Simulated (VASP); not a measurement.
# SnO (Romarchite) with LDA: from relaxation to properties, part 2 of 3

Aim: relax SnO (Romarchite), then compute properties on the relaxed cell. The start is a cell from a database of measured crystal structures.

VASP 6.6.1; LDA; plane waves and PAW (Sn_d, O).

So far. Step 2 (Full relaxation (LDA)): It ends with a largest force of 0.002 eV/Å and a pressure of 0.02 GPa. The volume lies -5.2 % from that of the database's start, which holds the thermal and zero-point expansion of its experiment. LDA is known to overbind. Step 3 (Second relaxation): It ends with a largest force of 0.002 eV/Å and a pressure of 0.02 GPa. The volume moved by under 0.01 %: the run met its threshold at the first step. The relaxed cell has a = 3.772, c = 4.652 Å (conventional setting).

**4. Density, ELF and potential (LDA)**

A single point on the relaxed cell gives a clean self-consistent state, with density, ELF and potential written out.

File INCAR:

```
SYSTEM = SnO
PREC = Accurate
ENCUT = 520
EDIFF = 1E-06
NELM = 100
ISMEAR = 0
SIGMA = 0.05
LREAL = .FALSE.
ALGO = Normal
GGA = CA
NBANDS = 26
LORBIT = 11
LWAVE = .FALSE.
LCHARG = .TRUE.
ISIF = 2
LELF = .TRUE.
LVHAR = .TRUE.
```

File POSCAR:

```
SnO
1.0
    3.7724746816      0.0000000000      0.0000000000
    0.0000000000      3.7724746816      0.0000000000
    0.0000000000      0.0000000000      4.6524693012
Sn O
2 2
Direct
    0.5000000000      0.0000000000      0.2465354124
    0.0000000000      0.5000000000      0.7534645876
    0.0000000000      0.0000000000      0.0000000000
    0.5000000000      0.5000000000      0.0000000000
```

File KPOINTS:

```
Automatic mesh
0
Gamma
5 5 4
0 0 0
```

Potentials, in the order of the species: Sn_d and O (LDA family, release 64).

On the command line:

```sh
> mpirun -np 4 vasp_std
```

The log of the run:

```text
[banner, memory and clock lines left out]
running    4 mpi-ranks, on    1 nodes
 distrk:  each k-point on    4 cores,    1 groups
 distr:  one band on    1 cores,    4 groups

 POSCAR found type information on POSCAR SnO
 POSCAR found :  2 types and       4 ions
 LDA part: xc-table for (Slater(with rela. corr.)+CA(PZ))
 , standard interpolation
|                                                                             |
|           W    W    AA    RRRRR   N    N  II  N    N   GGGG   !!!           |
|           W    W   A  A   R    R  NN   N  II  NN   N  G    G  !!!           |
|           W    W  A    A  R    R  N N  N  II  N N  N  G       !!!           |
|           W WW W  AAAAAA  RRRRR   N  N N  II  N  N N  G  GGG   !            |
|           WW  WW  A    A  R   R   N   NN  II  N   NN  G    G                |
|           W    W  A    A  R    R  N    N  II  N    N   GGGG   !!!           |
|                                                                             |
|     The number of bands has been changed from the values supplied in        |
|     The orbitals not found in the WAVECAR file will be initialized with     |
|     random numbers, which is usually adequate. For correlated               |
|     calculations, however, you should redo the groundstate calculation.     |
|     I found NBANDS = 26. Now, NBANDS = 28.                                  |
|                                                                             |

 POSCAR, INCAR and KPOINTS ok, starting setup
 FFT: planning ... GRIDC
 FFT: planning ... GRID_SOFT
 FFT: planning ... GRID
 WAVECAR not read
 entering main loop
       N       E                     dE             d eps       ncg     rms          rms(c)
DAV:   1     0.412118885280E+03    0.41212E+03   -0.19860E+04  1044   0.224E+03
DAV:   2     0.320174227425E+02   -0.38010E+03   -0.36308E+03  1044   0.534E+02
DAV:   3    -0.264805179722E+02   -0.58498E+02   -0.56982E+02  1160   0.179E+02
DAV:   4    -0.292038032920E+02   -0.27233E+01   -0.27106E+01  1152   0.412E+01
DAV:   5    -0.292684532948E+02   -0.64650E-01   -0.64644E-01  1140   0.689E+00    0.114E+01
DAV:   6    -0.258277058144E+02    0.34407E+01   -0.15500E+01  1628   0.450E+01    0.502E+00
DAV:   7    -0.257801210771E+02    0.47585E-01   -0.19227E+00  1192   0.853E+00    0.242E+00
DAV:   8    -0.257397170545E+02    0.40404E-01   -0.30846E-01  1324   0.368E+00    0.767E-01
DAV:   9    -0.257264140864E+02    0.13303E-01   -0.43444E-02  1616   0.225E+00    0.205E-01
DAV:  10    -0.257270227371E+02   -0.60865E-03   -0.56888E-03  1432   0.676E-01    0.116E-01
DAV:  11    -0.257267538793E+02    0.26886E-03   -0.11219E-03  1548   0.329E-01    0.168E-02
DAV:  12    -0.257267703868E+02   -0.16507E-04   -0.18369E-04  1052   0.754E-02    0.198E-02
DAV:  13    -0.257267679526E+02    0.24341E-05   -0.99001E-06  1352   0.261E-02    0.424E-03
DAV:  14    -0.257267678905E+02    0.62148E-07   -0.71642E-07   524   0.582E-03
   1 F= -.25726768E+02 E0= -.25726766E+02  d E =-.297324E-05
```

It took 9.6 s on 4 MPI ranks of AMD EPYC 7R43, shared host; peak memory 0.35 GiB.

OUTCAR, selected parts (step 4):

```text
 Found     18 irreducible k-points:

   k-points           NKPTS =     18   k-points in BZ     NKDIM =     18   number of bands    NBANDS=     28

   NELECT =      40.0000    total number of electrons

 E-fermi :   7.6744

 k-point     1 :       0.0000    0.0000    0.0000
  band No.  band energies     occupation
    ...
     16       1.0134      2.00000
     17       3.9498      2.00000
     18       4.2625      2.00000
     19       4.2625      2.00000
     20       7.5594      1.99886
     21       9.8464      0.00000
     22      12.0620      0.00000
     23      12.0620      0.00000
     24      12.2362      0.00000
     25      13.4250      0.00000
    ...

 k-point     2 :       0.2000    0.0000    0.0000
  band No.  band energies     occupation
    ...
     16       1.2850      2.00000
     17       3.4180      2.00000
     18       3.8997      2.00000
     19       3.9470      2.00000
     20       7.3704      2.00000
     21      10.3950      0.00000
     22      10.8454      0.00000
     23      12.3219      0.00000
     24      12.7430      0.00000
     25      12.9101      0.00000
    ...

  Total        0.0080554      0.0080554      0.0005922      0.0000000      0.0000000      0.0000000
  in kB        0.1949231      0.1949231      0.0143293      0.0000000      0.0000000      0.0000000
  external PRESSURE =       0.1347252 kB  Pullay stress =       0.0000000 kB

 POSITION                                       TOTAL-FORCE (eV/Angst)
 -----------------------------------------------------------------------------------
      1.88624      0.00000      1.14700        -0.000000      0.000000     -0.001536
      0.00000      1.88624      3.50547         0.000000      0.000000      0.001536
      0.00000      0.00000      0.00000         0.000000     -0.000000      0.000000
      1.88624      1.88624      0.00000         0.000000      0.000000      0.000000
 -----------------------------------------------------------------------------------
    total drift:                                0.000000      0.000000     -0.000000

  FREE ENERGIE OF THE ION-ELECTRON SYSTEM (eV)
  ---------------------------------------------------
  free  energy   TOTEN  =       -25.7267678905 eV

  energy  without entropy=      -25.7267649172  energy(sigma->0) =      -25.72676640

[... 9 parts as in an earlier step ...]

[... 5 further parts left out ...]
```

This step gave:

```yaml
scf_cycles: 14
bands: 28
pressure: 0.01347 GPa
```

Valence electrons inside each PAW sphere by angular momentum. Sphere charges, by row:

```csv
atom,s (e),p (e),d (e),tot (e)
Sn1,1.257,0.838,10.09,12.19
Sn2,1.257,0.838,10.09,12.19
O3,1.566,3.43,0,4.996
O4,1.566,3.43,0,4.996
```

ELF in the ac plane at fractional y = 0.000, with atoms of Sn and O within 0.2 Å of it. It is the smooth field of the valence electrons, not physical close to the nuclei.

Ten even steps from '0' (0.02) to '9' (0.82), each cell a mean:
```
78973100014898
99962000013799
88631000001478
44210000000134
11000000000011
00000133210000
00012577642100
00136788875210
00256777776420
01356666666520
01346533456420
11245312135321
33234114124223
76433200023357
99843311233589
79963333323799
47973122214997
```
Columns run along a (3.8 Å), rows up along c (4.7 Å). Atoms in or near the plane, at fractional coordinates: Sn at (0.50, 0.25), O at (0.00, 0.00).

Electrostatic potential energy in the ac plane at fractional y = 0.000, with atoms of Sn and O within 0.2 Å of it. With pseudopotentials it is smooth inside the atoms' cores, unlike the true potential.

Values in eV, 17 rows by 14 columns, each cell a mean:
```
-54 -47 -17   0   1   0  -1  -1  -1   0   1  -3 -25 -51
-33 -21  -4   1   2   2   1   1   1   2   2   1  -7 -25
 -3  -1   1   3   3   3   2   2   2   3   3   2   1  -2
  1   2   3   3   3   3   3   3   3   3   3   3   2   2
  2   2   3   3   3   3   3   3   3   3   3   3   3   2
  2   2   3   3   3   3   3   3   3   3   3   3   2   2
  2   2   2   3   2   2   2   2   2   2   3   3   2   2
  3   3   2   2   1   0   0   0   0   1   1   2   2   3
  3   2   2   1  -1  -4  -8  -9  -7  -3  -1   1   2   2
  2   2   1  -2  -7 -21 -35 -39 -32 -17  -5  -1   1   2
  2   1  -1  -6 -24 -52 -73 -79 -68 -44 -19  -3   0   2
  2   1  -1 -11 -39 -72 -91 -93 -88 -64 -32  -6  -1   1
  2   1  -2 -14 -45 -80 -93 -93 -91 -72 -38  -8  -1   1
  0   0  -2 -11 -39 -72 -91 -93 -88 -64 -32  -6  -1   0
-21 -12  -4  -6 -22 -49 -70 -75 -66 -42 -17  -4  -5 -15
-53 -43 -15  -3  -7 -20 -34 -38 -31 -16  -6  -4 -22 -47
-52 -53 -24  -2  -2  -5  -9 -11  -8  -4  -2  -5 -33 -54
```
Columns run along a (3.8 Å; values clipped at the 3rd and 97th percentile), rows up along c (4.7 Å). Atoms in or near the plane, at fractional coordinates: Sn at (0.50, 0.25), O at (0.00, 0.00).

Valence density in the ac plane at fractional y = 0.000, with atoms of Sn and O within 0.2 Å of it. It is the smooth field of the valence electrons, not physical close to the nuclei.

Values in e/Å³, 17 rows by 14 columns, each cell a mean:
```
 6  4  2  1  0  0  0  0  0  0  0  1  2  5
 3  2  1  0  0  0  0  0  0  0  0  0  1  2
 1  1  0  0  0  0  0  0  0  0  0  0  0  1
 0  0  0  0  0  0  0  0  0  0  0  0  0  0
 0  0  0  0  0  0  0  0  0  0  0  0  0  0
 0  0  0  0  0  0  0  0  0  0  0  0  0  0
 0  0  0  0  0  0  0  0  0  0  0  0  0  0
 0  0  0  0  0  0  0  0  0  0  0  0  0  0
 0  0  0  0  0  0  0  0  0  0  0  0  0  0
 0  0  0  0  0  1  1  1  1  1  0  0  0  0
 0  0  0  0  1  2  4  5  4  2  1  0  0  0
 0  0  0  0  1  4  8  9  7  3  1  0  0  0
 0  0  0  0  2  5 10 12  9  4  1  0  0  0
 1  1  0  0  1  4  8  9  7  3  1  0  0  1
 2  2  1  1  1  2  4  4  3  1  1  1  1  2
 5  4  2  1  0  1  1  1  1  0  0  1  2  4
 8  6  2  1  0  0  0  0  0  0  0  1  3  6
```
Columns run along a (3.8 Å), rows up along c (4.7 Å). Atoms in or near the plane, at fractional coordinates: Sn at (0.50, 0.25), O at (0.00, 0.00).

In this run the pressure is 0.01 GPa, small enough to go on.

**5. Band structure (LDA)**

The mesh alone shows little of the dispersion and can miss band extrema, so KPOINTS_OPT adds a path through the symmetry points after the self-consistent cycle.

File INCAR:

```
SYSTEM = SnO
PREC = Accurate
ENCUT = 520
EDIFF = 1E-06
NELM = 100
ISMEAR = 0
SIGMA = 0.05
LREAL = .FALSE.
ALGO = Normal
GGA = CA
NBANDS = 34
LORBIT = 11
LWAVE = .FALSE.
LCHARG = .FALSE.
KPAR = 4
```

POSCAR is that of step 4.

KPOINTS is that of step 4.

File KPOINTS_OPT:

```
Line mode
16
Line-mode
Reciprocal
  0.00000000   0.00000000   0.00000000 GAMMA
  0.00000000   0.50000000   0.00000000 X

  0.00000000   0.50000000   0.00000000 X
  0.50000000   0.50000000   0.00000000 M

  0.50000000   0.50000000   0.00000000 M
  0.00000000   0.00000000   0.00000000 GAMMA

  0.00000000   0.00000000   0.00000000 GAMMA
  0.00000000   0.00000000   0.50000000 Z

  0.00000000   0.00000000   0.50000000 Z
  0.00000000   0.50000000   0.50000000 R

  0.00000000   0.50000000   0.50000000 R
  0.50000000   0.50000000   0.50000000 A

  0.50000000   0.50000000   0.50000000 A
  0.00000000   0.00000000   0.50000000 Z

  0.00000000   0.50000000   0.00000000 X
  0.00000000   0.50000000   0.50000000 R

  0.50000000   0.50000000   0.00000000 M
  0.50000000   0.50000000   0.50000000 A
```

On the command line:

```sh
> mpirun -np 4 vasp_std
```

The log of the run:

```text
[... set-up lines as in an earlier step ...]
 entering main loop
       N       E                     dE             d eps       ncg     rms          rms(c)
DAV:   1     0.397617487076E+03    0.39762E+03   -0.18540E+04  1370   0.183E+03
DAV:   2     0.322745671962E+02   -0.36534E+03   -0.34208E+03  1248   0.488E+02
DAV:   3    -0.268609390597E+02   -0.59136E+02   -0.58069E+02  1408   0.154E+02
DAV:   4    -0.292126611560E+02   -0.23517E+01   -0.23475E+01  1416   0.333E+01
DAV:   5    -0.292691655522E+02   -0.56504E-01   -0.56495E-01  1640   0.548E+00    0.114E+01
DAV:   6    -0.258395517630E+02    0.34296E+01   -0.12369E+01  1944   0.371E+01    0.499E+00
DAV:   7    -0.257803548863E+02    0.59197E-01   -0.17866E+00  1498   0.714E+00    0.241E+00
DAV:   8    -0.257367244928E+02    0.43630E-01   -0.25826E-01  1374   0.280E+00    0.716E-01
DAV:   9    -0.257264686169E+02    0.10256E-01   -0.25734E-02  2052   0.158E+00    0.207E-01
DAV:  10    -0.257269551386E+02   -0.48652E-03   -0.38304E-03  1794   0.505E-01    0.975E-02
DAV:  11    -0.257267582518E+02    0.19689E-03   -0.72440E-04  1940   0.240E-01    0.125E-02
DAV:  12    -0.257267682640E+02   -0.10012E-04   -0.10794E-04  1356   0.509E-02    0.125E-02
DAV:  13    -0.257267678726E+02    0.39139E-06   -0.35364E-06  1456   0.131E-02
   1 F= -.25726768E+02 E0= -.25726766E+02  d E =-.297020E-05
 Start KPOINTS_OPT (optional k-point list driver)
k-point batch [1-18\144]
       N       E                     dE             ncg
DAV:   1     0.246791183848E+04   -0.81122E+04     1424
DAV:   2    -0.399274949740E+04   -0.64607E+04     1232
DAV:   3    -0.504467525465E+04   -0.10519E+04     1354
DAV:   4    -0.508858698698E+04   -0.43912E+02     1522
DAV:   5    -0.508962176796E+04   -0.10348E+01     1554
DAV:   6    -0.508966139176E+04   -0.39624E-01     1554
DAV:   7    -0.508966400505E+04   -0.26133E-02     1856
DAV:   8    -0.508966401508E+04   -0.10032E-04     1404
DAV:   9    -0.508966401523E+04   -0.15102E-06     1048
[...]
k-point batch [127-144\144]
       N       E                     dE             ncg
DAV:   1     0.260023827681E+04   -0.23964E+05     1356
DAV:   2    -0.392224447481E+04   -0.65225E+04     1248
DAV:   3    -0.502573719957E+04   -0.11035E+04     1444
DAV:   4    -0.507268331537E+04   -0.46946E+02     1440
DAV:   5    -0.507381909635E+04   -0.11358E+01     1614
DAV:   6    -0.507385981280E+04   -0.40716E-01     1554
DAV:   7    -0.507386236187E+04   -0.25491E-02     1800
DAV:   8    -0.507386237347E+04   -0.11600E-04     1340
DAV:   9    -0.507386237367E+04   -0.20015E-06      984
```

The job ended after 55 s (4 MPI ranks; peak memory 0.62 GiB; 3.6 min of CPU time).

OUTCAR, selected parts (step 5):

```text
   k-points           NKPTS =     18   k-points in BZ     NKDIM =     18   number of bands    NBANDS=     34

   NELECT =      40.0000    total number of electrons

 E-fermi :   7.6744

 k-point     1 :       0.0000    0.0000    0.0000
  band No.  band energies     occupation
    ...
     16       1.0133      2.00000
     17       3.9497      2.00000
     18       4.2624      2.00000
     19       4.2624      2.00000
     20       7.5593      1.99886
     21       9.8463      0.00000
     22      12.0619      0.00000
     23      12.0619      0.00000
     24      12.2361      0.00000
     25      13.4249      0.00000
    ...

  Total        0.0179689      0.0179689      0.0110806      0.0000000      0.0000000      0.0000000
  in kB        0.4348062      0.4348062      0.2681261      0.0000000      0.0000000      0.0000000
  external PRESSURE =       0.3792461 kB  Pullay stress =       0.0000000 kB

 POSITION                                       TOTAL-FORCE (eV/Angst)
 -----------------------------------------------------------------------------------
      1.88624      0.00000      1.14700         0.000000     -0.000000     -0.001134
      0.00000      1.88624      3.50547         0.000000     -0.000000      0.001134
      0.00000      0.00000      0.00000         0.000000      0.000000      0.000000
      1.88624      1.88624      0.00000         0.000000     -0.000000      0.000000
 -----------------------------------------------------------------------------------
    total drift:                                0.000000      0.000000     -0.000000

  FREE ENERGIE OF THE ION-ELECTRON SYSTEM (eV)
  ---------------------------------------------------
  free  energy   TOTEN  =       -25.7267678726 eV

  energy  without entropy=      -25.7267649024  energy(sigma->0) =      -25.72676639

[... 9 parts as in an earlier step ...]

[... 7 further parts left out ...]
```

The k-mesh is coarse for a metal. Spin-orbit coupling is off here; with elements this heavy it splits and shifts levels by tenths of an eV or more.

Numbers from this step:

| Item | Value |
| --- | --- |
| SCF cycles | 13 |
| bands | 34 |
| pressure | 0.03792 GPa |
| metallic | yes |

Electronic bands along the path, in eV, zero at the Fermi level; # counts the bands kept:

```csv
point,#5,#6,#7,#8,#9,#10,#11,#12
Γ,-3.72,-3.41,-3.41,-0.12,2.17,4.39,4.39,4.56
0.53 of the way,-4.48,-4.03,-3.86,-0.76,2.61,3.58,4.84,4.94
X,-5.17,-5.17,-3.01,-3.01,3.26,3.26,5.73,5.73
0.47 of the way,-3.93,-3.93,-2.70,-2.70,1.90,1.90,4.76,4.76
M,-2.72,-2.72,-2.05,-2.05,-0.32,-0.32,4.33,4.33
0.47 of the way,-4.80,-4.39,-2.98,-0.93,1.39,2.93,4.12,4.82
Γ,-3.72,-3.41,-3.41,-0.12,2.17,4.39,4.39,4.56
0.47 of the way,-3.77,-3.42,-3.42,-0.50,1.52,3.25,3.25,4.29
Z,-3.43,-3.43,-2.89,-2.38,1.43,2.52,2.52,3.44
0.47 of the way,-4.28,-3.90,-2.24,-1.59,1.11,2.60,3.12,5.65
R,-5.11,-5.11,-1.90,-1.90,2.66,2.66,5.13,5.13
0.47 of the way,-3.67,-3.67,-2.30,-2.30,2.77,2.77,3.63,3.63
A,-3.04,-3.04,-2.73,-2.73,2.14,2.14,4.24,4.24
0.53 of the way,-5.02,-3.04,-2.22,-1.99,1.40,2.39,3.46,5.57
Z,-3.43,-3.43,-2.89,-2.38,1.43,2.52,2.52,3.44
jump to X,-5.17,-5.17,-3.01,-3.01,3.26,3.26,5.73,5.73
0.47 of the way,-5.14,-5.14,-2.46,-2.46,2.98,2.98,5.44,5.44
R,-5.11,-5.11,-1.90,-1.90,2.66,2.66,5.13,5.13
jump to M,-2.72,-2.72,-2.05,-2.05,-0.32,-0.32,4.33,4.33
0.53 of the way,-2.72,-2.72,-2.63,-2.63,0.77,0.77,5.12,5.12
A,-3.04,-3.04,-2.73,-2.73,2.14,2.14,4.24,4.24
```

Of the projections kept (Sn, O), the largest for each band there; the rest of the weight can lie on other orbitals:

```csv
point,#5,#6,#7,#8,#9,#10,#11,#12
Γ,O 0.91,O 0.89,O 0.89,Sn 0.63,Sn 0.78,Sn 0.72,Sn 0.72,Sn 0.89
X,O 0.78,O 0.78,Sn 0.57,Sn 0.57,Sn 0.63,Sn 0.63,Sn 0.80,Sn 0.80
M,O 0.96,O 0.96,Sn 0.74,Sn 0.74,Sn 0.85,Sn 0.85,Sn 0.93,Sn 0.93
Γ,O 0.91,O 0.89,O 0.89,Sn 0.63,Sn 0.78,Sn 0.72,Sn 0.72,Sn 0.89
Z,O 0.88,O 0.88,Sn 0.80,O 0.69,Sn 0.92,Sn 0.94,Sn 0.94,Sn 0.90
R,O 0.79,O 0.79,O 0.58,O 0.58,O 0.51,O 0.51,Sn 0.89,Sn 0.89
```

There is no gap at this level.

[end of part 2 of 3]

[Lines on the potential files, build, host, timing and source positions are cut from VASP's logs without a mark.]

[Logs are printed without paths, hosts, clocks, repeated set-up lines and the standing remarks that a program may print on its own settings, such as how far it seeks lower states.]

[Hosts, paths, dates, database ids (printed as entryN), source tags and the programs' standing remarks are cut or masked in the printed files.]

[A measured line is paired with the nearest computed mode of its activity, which favours agreement.]

[In band tables of VASP the shares of atoms and orbitals are scaled to a sum of 1 inside the atoms' spheres.]
